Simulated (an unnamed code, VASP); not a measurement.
**KBr in two plane-wave programs**

Aim: how closely do two programs agree when they are given the same cell, functional and k mesh? The structure shown is the end of the unnamed-code relaxation below.

Program: the unnamed code. Level of theory: plane waves, with VASP 6.6.1 beside it; HSE06. Results are calculated unless marked as measured.

## Step 1: The structure

The structure is cubic, space group Fm-3m (No. 225). The conventional cell has a = 6.664 Å, b = 6.664 Å, c = 6.664 Å, α = 90.00°, β = 90.00°, γ = 90.00°. Nearest to K lie 6 Br at 3.33 Å. Br has 6 K at 3.33 Å nearest. Farther neighbours and most contacts between anions are not listed.

## Step 2: unnamed code: relaxation, HSE06

The unnamed code runs on its default PAW (the set named soft_2) files.

This run makes the geometry at which the two programs are then compared.

File input.yaml:

```yaml
crystal:
  lattice:
    - [0.0, 3.3, 3.3]
    - [3.3, 0.0, 3.3]
    - [3.3, 3.3, 0.0]
  atoms:
    - { symbol: K, position: [0.0, 0.0, 0.0] }
    - { symbol: Br, position: [0.5, 0.5, 0.5] }
kpoints:
  mp_grid: { grid: [4, 4, 4] }
hamiltonian:
  xc: hse06
scf:
  occupations: { method: gaussian, width: 0.02 }
output:
  forces: true
  stress: true
  eigenvalues: true
relax:
  adjacent_minimum: "off"
  f_tol: 0.005
  max_steps: 15
  cell: { stress_tol: 0.03 }
```

The run is started by

```sh
dft run input.yaml --threads 4 --pin off --max-ram 8192MiB --backend cpu --events-out ev --progress --plain --runs-dir out
```

Numbers of over 12 decimals in the logs are rounded to 6 here.

Output:

```text
Engine: dft, aarch64-unknown-linux-gnu
Pseudopotentials: kind: paw
Pseudopotential: K, paw, valence charge 9, recommended cutoff 420 eV (normal), K.paw
Pseudopotential: Br, paw, valence charge 7, recommended cutoff 420 eV (normal), Br.paw
Functional definition: HSE06
  parameter a = 0.25
  parameter omega = 0.11/bohr
  exchange = pbe_x - a*pbe_x_sr(omega) + a*exact_x_sr(omega)
  correlation = pbe_c
Crystal: 2 atoms, lattice volume = 71.874 Å³
Basis set: ecut = 420 eV, 1411 PW (Γ), exchange–correlation on 64×64×64 points (8 copies of the dense FFT grid, shifted against one another)
Bands: 12, of which v1, the nominal top of the filled ones, is band 8 counted from 1 (7 counted from 0)
Symmetry: 48 space group operations
Space group: Fm-3m (ITA 225), of the structure as read, at distance tolerance 4.2e-5 Å
k-points: 8 of 64
Non-local potential: K, projectors of the file, l = 0: 3, l = 1: 2, l = 2: 2
Non-local potential: Br, projectors of the file, l = 0: 2, l = 1: 2, l = 2: 2
PAW form: soft (Blöchl's): semilocal exchange-correlation on the pseudo side does not see the compensation charge
PAW frozen core: K, regenerated for the run's functional, and the local potential with it (the file was generated under x = pbe(κ = 0.804, μ = 0.219515), c = pbe(β = 0.066725))
PAW frozen core: Br, regenerated for the run's functional, and the local potential with it (the file was generated under x = pbe(κ = 0.804, μ = 0.219515), c = pbe(β = 0.066725))
PAW one-centre angular grid: K, 110 points (default); XC on 64 Gauss nodes
PAW one-centre angular grid: Br, 110 points (default); XC on 64 Gauss nodes
Initial density: superposition of atomic densities (neutral atoms: chi_scale 0, normalization atom), corrected by the library's trained network
Initial wavefunctions: pseudopotential atomic-orbital guess
Functional: x = pbe(κ = 0.804, μ = 0.219515), c = pbe(β = 0.066725), warm-up for x = pbe(κ = 0.804, μ = 0.219515) + 0.25 (exact − pbe) at short range (hse, ω = 0.207870 Å⁻¹), c = pbe(β = 0.066725); HSE06 as pw.x's `hse` composes it (authors' and Libxc's form: `xc: wpbeh`)
SCF iter   1: F=—  HF=-4324.491964 eV  |F-HF|=—  |Δ(HF+E_count)|=         —  Δρ=1.26e-3  dr2=1.74e-3  ethr=1.77e-3  ⟨swp⟩=2.6  Hψ=722  notcnv=0
preconditioner: auto → none  [insulator: Δε(μ)=4.397 eV  Ē_g=14.791 eV  σ=0.020 eV  W_gap=1.00  n_scr=14 (ndim 8)  ℏωp=16.4 eV  f_vac=0.056  D(μ)=0.00/eV (n_scr^D=0)]
iter 2 solved again at ethr=1.37e-7 eV; its pass at ethr=1.09e-5 eV (dr2=2.19e-5 eV) is discarded
SCF iter   2: F=-4324.491371 eV  HF=-4324.491369 eV  |F-HF|=1.58e-6  |Δ(HF+E_count)|=   5.95e-4  Δρ=1.66e-4  dr2=2.15e-5  ethr=1.37e-7  ⟨swp⟩=4.2  Hψ=512  notcnv=0  defer=7
SCF 1 stopped early in 2 iterations: F = -4324.491371 eV  dr2 = 2.15e-5
  greatest PAW one-centre occupation: 0.987 electrons in one spin orbital (limit 2), on the K atom at site 0 (counted from 0), in its partial waves of l = 0
Initial density: handed on by an earlier stage of this run
Initial wavefunctions: those handed on with the density
Functional: x = pbe(κ = 0.804, μ = 0.219515) + 0.25 (exact − pbe) at short range (hse, ω = 0.207870 Å⁻¹), c = pbe(β = 0.066725); HSE06 as pw.x's `hse` composes it (authors' and Libxc's form: `xc: wpbeh`)
Exchange kernel: α = 0.2500, screened, ω = 0.2079 Å⁻¹, Wigner–Seitz truncation, v(0) = 1041.2071 eV·Å³, q-mesh 4×4×4, nearest image of the exchange supercell L = 18.67 Å, pair-density grid 18×18×18, without the augmentation charges, whose exchange is taken in its separable form by FFT convolution over the k-point mesh (sized by the pseudopotential files, 27×27×27 at the most), smooth part of the exact exchange by density-matrix convolution
Frozen-core exchange: fock
SCF iter   1: F=—  HF=-4327.403276 eV  |F-HF|=—  |Δ(HF+E_count)|=         —  Δρ=2.80e-3  dr2=4.77e-3  ethr=1.34e-6  ⟨swp⟩=10.2  Hψ=551  notcnv=0
preconditioner: auto → none  [insulator: Δε(μ)=5.614 eV  Ē_g=16.625 eV  σ=0.020 eV  W_gap=1.00  n_scr=14 (ndim 8)  ℏωp=16.4 eV  f_vac=0.056  D(μ)=0.00/eV (n_scr^D=0)]
SCF iter   2: F=—  HF=-4327.401788 eV  |F-HF|=—  |Δ(HF+E_count)|=   1.49e-3  Δρ=1.24e-3  dr2=7.40e-4  ethr=1.34e-6  ⟨swp⟩=3.8  Hψ=305  notcnv=0
SCF iter   3: F=—  HF=-4327.403456 eV  |F-HF|=—  |Δ(HF+E_count)|=   1.67e-3  Δρ=4.19e-4  dr2=1.65e-4  ethr=1.34e-6  ⟨swp⟩=4.1  Hψ=301  notcnv=0
SCF iter   4: F=—  HF=-4327.403404 eV  |F-HF|=—  |Δ(HF+E_count)|=   5.22e-5  Δρ=3.26e-5  dr2=2.01e-6  ethr=9.89e-7  ⟨swp⟩=3.0  Hψ=181  notcnv=0
SCF iter   5: F=-4327.403420 eV  HF=-4327.403421 eV  |F-HF|=8.89e-7  |Δ(HF+E_count)|=   1.76e-5  Δρ=2.18e-5  dr2=7.27e-7  ethr=4.08e-9  ⟨swp⟩=4.5  Hψ=255  notcnv=0
SCF 2 stopped early in 5 iterations: F = -4327.403420 eV  dr2 = 7.27e-7
[...]
Frozen-core exchange: fock
SCF iter   1: F=—  HF=-4327.406303 eV  |F-HF|=—  |Δ(HF+E_count)|=         —  Δρ=4.43e-5  dr2=7.07e-7  ethr=5.62e-7  ⟨swp⟩=4.5  Hψ=275  notcnv=0
preconditioner: auto → none  [insulator: Δε(μ)=5.519 eV  Ē_g=16.562 eV  σ=0.020 eV  W_gap=1.00  n_scr=14 (ndim 8)  ℏωp=16.2 eV  f_vac=0.085  D(μ)=0.00/eV (n_scr^D=0)]
SCF iter   2: F=—  HF=-4327.406303 eV  |F-HF|=—  |Δ(HF+E_count)|=   1.39e-7  Δρ=2.00e-5  dr2=9.01e-8  ethr=3.68e-9  ⟨swp⟩=2.6  Hψ=167  notcnv=0
[...]
Exchange kernel: α = 0.2500, screened, ω = 0.2079 Å⁻¹, Wigner–Seitz truncation, v(0) = 1041.7057 eV·Å³, q-mesh 4×4×4, nearest image of the exchange supercell L = 18.85 Å, pair-density grid 18×18×18, without the augmentation charges, whose exchange is taken in its separable form by FFT convolution over the k-point mesh (sized by the pseudopotential files, 27×27×27 at the most), smooth part of the exact exchange by density-matrix convolution
Frozen-core exchange: fock
iter 1 solved again at ethr=5.83e-10 eV; its pass at ethr=1.00e-1 eV (dr2=9.32e-8 eV) is discarded
SCF iter   1: F=—  HF=-4327.406788 eV  |F-HF|=—  |Δ(HF+E_count)|=         —  Δρ=4.13e-5  dr2=1.74e-7  ethr=5.83e-10  ⟨swp⟩=18.8  Hψ=1047  notcnv=5
preconditioner: auto → none  [insulator: Δε(μ)=5.912 eV  Ē_g=17.015 eV  σ=0.020 eV  W_gap=1.00  n_scr=14 (ndim 8)  ℏωp=16.2 eV  f_vac=0.085  D(μ)=0.00/eV (n_scr^D=0)]
SCF iter   2: F=—  HF=-4327.406789 eV  |F-HF|=—  |Δ(HF+E_count)|=   1.16e-6  Δρ=2.08e-5  dr2=5.43e-8  ethr=5.83e-10  ⟨swp⟩=3.1  Hψ=187  notcnv=0  defer=1
iter 3 solved again at ethr=1.70e-12 eV; its pass at ethr=2.41e-10 eV (dr2=2.72e-10 eV) is discarded
SCF iter   3: F=—  HF=-4327.406789 eV  |F-HF|=—  |Δ(HF+E_count)|=   4.07e-7  Δρ=6.73e-7  dr2=3.43e-10  ethr=1.70e-12  ⟨swp⟩=3.1  Hψ=403  notcnv=0  defer=1
SCF iter   4: F=-4327.406789 eV  HF=-4327.406789 eV  |F-HF|=1.70e-8  |Δ(HF+E_count)|=   5.97e-9  Δρ=2.13e-7  dr2=7.17e-12  ethr=1.55e-12  ⟨swp⟩=4.2  Hψ=297  notcnv=0  defer=30
SCF 11 converged in 4 iterations: F = -4327.406789 eV  dr2 = 7.17e-12
hybrid outer 1: dexx = +3.997e-7 eV, tail = 3.16e-9 eV
Exchange kernel: α = 0.2500, screened, ω = 0.2079 Å⁻¹, Wigner–Seitz truncation, v(0) = 1041.7057 eV·Å³, q-mesh 4×4×4, nearest image of the exchange supercell L = 18.85 Å, pair-density grid 18×18×18, without the augmentation charges, whose exchange is taken in its separable form by FFT convolution over the k-point mesh (sized by the pseudopotential files, 27×27×27 at the most), smooth part of the exact exchange by density-matrix convolution
Frozen-core exchange: fock
SCF iter   1: F=—  HF=-4327.406790 eV  |F-HF|=—  |Δ(HF+E_count)|=         —  Δρ=6.10e-7  dr2=1.23e-10  ethr=9.88e-11  ⟨swp⟩=17.1  Hψ=584  notcnv=1
preconditioner: auto → none  [insulator: Δε(μ)=5.519 eV  Ē_g=16.563 eV  σ=0.020 eV  W_gap=1.00  n_scr=14 (ndim 8)  ℏωp=16.2 eV  f_vac=0.085  D(μ)=0.00/eV (n_scr^D=0)]
SCF iter   2: F=-4327.406790 eV  HF=-4327.406790 eV  |F-HF|=4.18e-11  |Δ(HF+E_count)|=  2.09e-11  Δρ=1.31e-7  dr2=2.53e-12  ethr=1.00e-12  ⟨swp⟩=3.0  Hψ=184  notcnv=0
SCF 12 converged in 2 iterations: F = -4327.406790 eV  dr2 = 2.53e-12
  Residual-converged pass: ⟨swp⟩=4.6  Hψ=282  notcnv=0  max |occ|·‖R‖ = 8.8e-9 eV (tolerance 1.0e-8 eV)  dr2=2.56e-12  dr2_onsite=8.94e-13  max |Δocc| = 0.0e0
hybrid outer 2: dexx = +2.693e-11 eV, tail = 7.55e-12 eV, Δε = 1.41e-5 eV (about 6.34e-7 eV left of the loop's levels)
relax step   4: F+E_penalty+E_count = -4327.40678955 eV  Δ(F+E_penalty+E_count) = -4.860e-4 eV  max|allowed force component| = 9.635e-31 eV/Å  Δτ_max = 0.0000 Å  P = +0.013 GPa  Ω = 73.999 Å³  stress off target by 1.32e-2 GPa  SCF on the basis re-selected at this cell (its energy is not comparable with the rows above)  (6 SCF iters)
basis re-selected at this cell: Δ(F+E_penalty+E_count) = -4.860e-4 eV, ΔP = +0.000 GPa vs the last step (what re-selecting the basis moved, of the pressure what is left beyond the Pulay correction that the steps carried, after the strain that the cell walked since its last selection, with what the two solves' SCF thresholds leave and, on support functions, any second-order correction that the steps lacked; it is no m [...]
hybrid SCF converged: 2 outer / 6 inner (+0 warm-up), last move |dexx| = 2.69e-11 eV, tail = 7.55e-12 eV
Stability not checked: this state was not tested for a lower state beside it, because the functional holds exact exchange (a hybrid, or Hartree-Fock), whose exchange loop this test does not read (fock_operator; see scf.lower_state_search)
Free energy (F): -4327.406790 eV
Frozen-core exchange: fock
Harris-Foulkes:  -4327.406790 eV  (|F-HF|=4.18e-11)
Internal energy: -4327.406790 eV  (E = F + TS)
E sigma→0 (E₀):  -4327.406790 eV
Fermi energy:    2.776503 eV
--- Per-component energies (eV) ---
  E_band       = -161.975079
  E_kinetic    = 387.950641
  E_local      = -849.889968  (includes V_loc(G=0)·N_el)
  E_nonlocal   = 82.480572
  E_hartree    = 276.370161
  E_xc         = -316.873412
  E_vxc        = -214.607836  (∫ρ·V_xc dr)
  E_exx        = -37.369976  (= α·E_x^exact, valence–valence)
  E_paw        = -3077.315948  (= ΣΔE_a)
  E_vpaw       = -45.908877  (= ΣTr[D̂ρ^β])
  E_aug_tail   = -0.000004  (compensation charges beyond the density's cutoff)
  E_ewald      = -792.254510
  E_core_change = -0.504345  (= ΣΔE_core)
  E_smearing   = -0.000000  (= −TS)
  E_closure    = 0.000000  (closes the sum)
  Σ components = -4327.406790   (vs F -4327.406790, Δ=0.00e0)
--- Forces (eV/Å), atoms counted from 1 ---
  atom   1  K     -0.00000000     0.00000000     0.00000000
  atom   2  Br     0.00000000    -0.00000000    -0.00000000
  max |Σ_I F_I| component: 1.75e-30 eV/Å
--- Stress (GPa, compression-positive) ---
        0.013189       0.000000      -0.000000
       -0.000000       0.013189      -0.000000
       -0.000000      -0.000000       0.013189
  P = ⅓ Tr σ = 0.0132 GPa (0.132 kbar)
--- Band table (eV; the first three rows and the last of 8) ---
  k-point 0: bands = [... 4 lower, -12.1121, 0.0172, 0.0172, 0.0172, 5.5357, 8.9670, 8.9670, 8.9670]
  k-point 1: bands = [... 4 lower, -11.9829, -0.6374, -0.1489, -0.1489, 6.7816, 8.7535, 9.6912, 9.6912]
  k-point 2: bands = [... 4 lower, -11.8667, -1.1557, -0.3044, -0.3044, 7.6939, 9.4820, 11.2869, 11.2869]
  k-point 7: bands = [... 4 lower, -12.0180, -0.5799, -0.5799, -0.5128, 8.6219, 8.6219, 9.4840, 10.4016]
--- Relaxed structure (3 steps of the walk, 3 accepted, 1 SCFs on fresh bases) ---
  F+E_penalty+E_count = -4327.40678955 eV   max|allowed force component| = 9.635e-31 eV/Å   (the final SCF, on the basis selected at the relaxed cell)
  cell:  # Å, volume = 73.9988 Å³
    - [0, 3.332204, 3.332204]
    - [3.332204, 0, 3.332204]
    - [3.332204, 3.332204, 0]
  atoms:
    - { symbol: K, position: [0, 0, 0] }
    - { symbol: Br, position: [0.5, 0.5, 0.5] }
```

The job ended after 24 s (4 threads of Arm Neoverse N1, shared host; peak memory 0.72 GiB).

[end of part 1 of 2]

[Lines on the potential files, build, host, timing and source positions are cut from VASP's logs without a mark.]

[Logs are printed without paths, hosts, clocks, repeated set-up lines and the standing remarks that a program may print on its own settings, such as how far it seeks lower states.]

[Hosts, paths, dates, database ids (printed as entryN), source tags and the programs' standing remarks are cut or masked in the printed files.]

[VASP runs that did not converge can be left out without a line of their own.]
